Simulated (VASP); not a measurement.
Ca2CuS2O2:

```xyz
7
Lattice="3.8625 0.0000 0.0000 0.0000 3.8625 0.0000 0.0000 0.0000 7.7455" Properties=species:S:1:pos:R:3 pbc="T T T"
Cu    0.0000    0.0000    3.8727
Ca    1.9312    1.9312    2.2608
Ca    1.9312    1.9312    5.4847
S     0.0000    0.0000    1.0713
S     0.0000    0.0000    6.6742
O     1.9312    0.0000    3.8727
O     0.0000    1.9312    3.8727
```

The cell comes from a database or a generator and needn't be the stable form of this composition.

```yaml
Program: VASP 6.6.1
Task: single point
Functional: PBE
Potentials_or_basis: VASP PAW PBE potentials, release 64 (Cu, Ca_sv, S, O)
Cutoff: 520 eV
k_mesh: 7 × 7 × 4
Occupations: fermi-dirac, width 0.05 eV
Spin: no spin polarisation
```

On this cell: pressure 0.3 GPa; largest force 0.154 eV/Å; band gap on the k mesh none (metal or under the smearing width).

The same run follows on a disturbed copy (atoms moved at random, drawn with an rms of 0.05 Å):

```
Cu Ca S O
1.0
     3.86250    0.00000    0.00000
     0.00000    3.86250    0.00000
     0.00000    0.00000    7.74547
Cu Ca S O
1 2 2 2
Direct
  0.99199 0.98920 0.50554
  0.49930 0.49834 0.28459
  0.49622 0.50383 0.71042
  0.99064 0.01636 0.13871
  0.99286 0.98717 0.86335
  0.49693 0.98891 0.50091
  0.00233 0.49271 0.49568
```

What changes?

The energy (extrapolated to zero smearing) moves by +7.3 meV/atom; pressure 0.1 GPa; largest force 0.558 eV/Å; band gap on the k mesh none (metal or under the smearing width).

Forces on the atoms (eV/Å):
```
Cu   0.360  0.283 -0.175
Ca  -0.098  0.115  0.537
Ca  -0.041 -0.242 -0.404
S    0.077 -0.178  0.000
S    0.020  0.143 -0.107
O   -0.203  0.057  0.045
O   -0.114 -0.178  0.104
```

Stress tensor (GPa, compression positive):
```
 0.42 -0.02  0.00
-0.02  0.25  0.21
 0.00  0.21 -0.46
```

Caveats: an odd number of electrons without spin polarisation forces a metal; a magnetic or distorted state may lie lower; the run has no spin polarisation; semilocal functionals often make such compounds metallic where correlation or magnetic order opens a gap, which also shifts bond lengths.

Cost: of two timed runs behind this (PBE single point; inputs of 7 atoms), the shorter took 3.5 min of wall time and the longer 12 min, on one MPI rank of Intel Xeon Platinum 8259CL (Skylake/Cascade Lake). Launch command: `mpirun -np 1 vasp_std > vasp.out`. The hosts were shared with other jobs, which can slow a run.
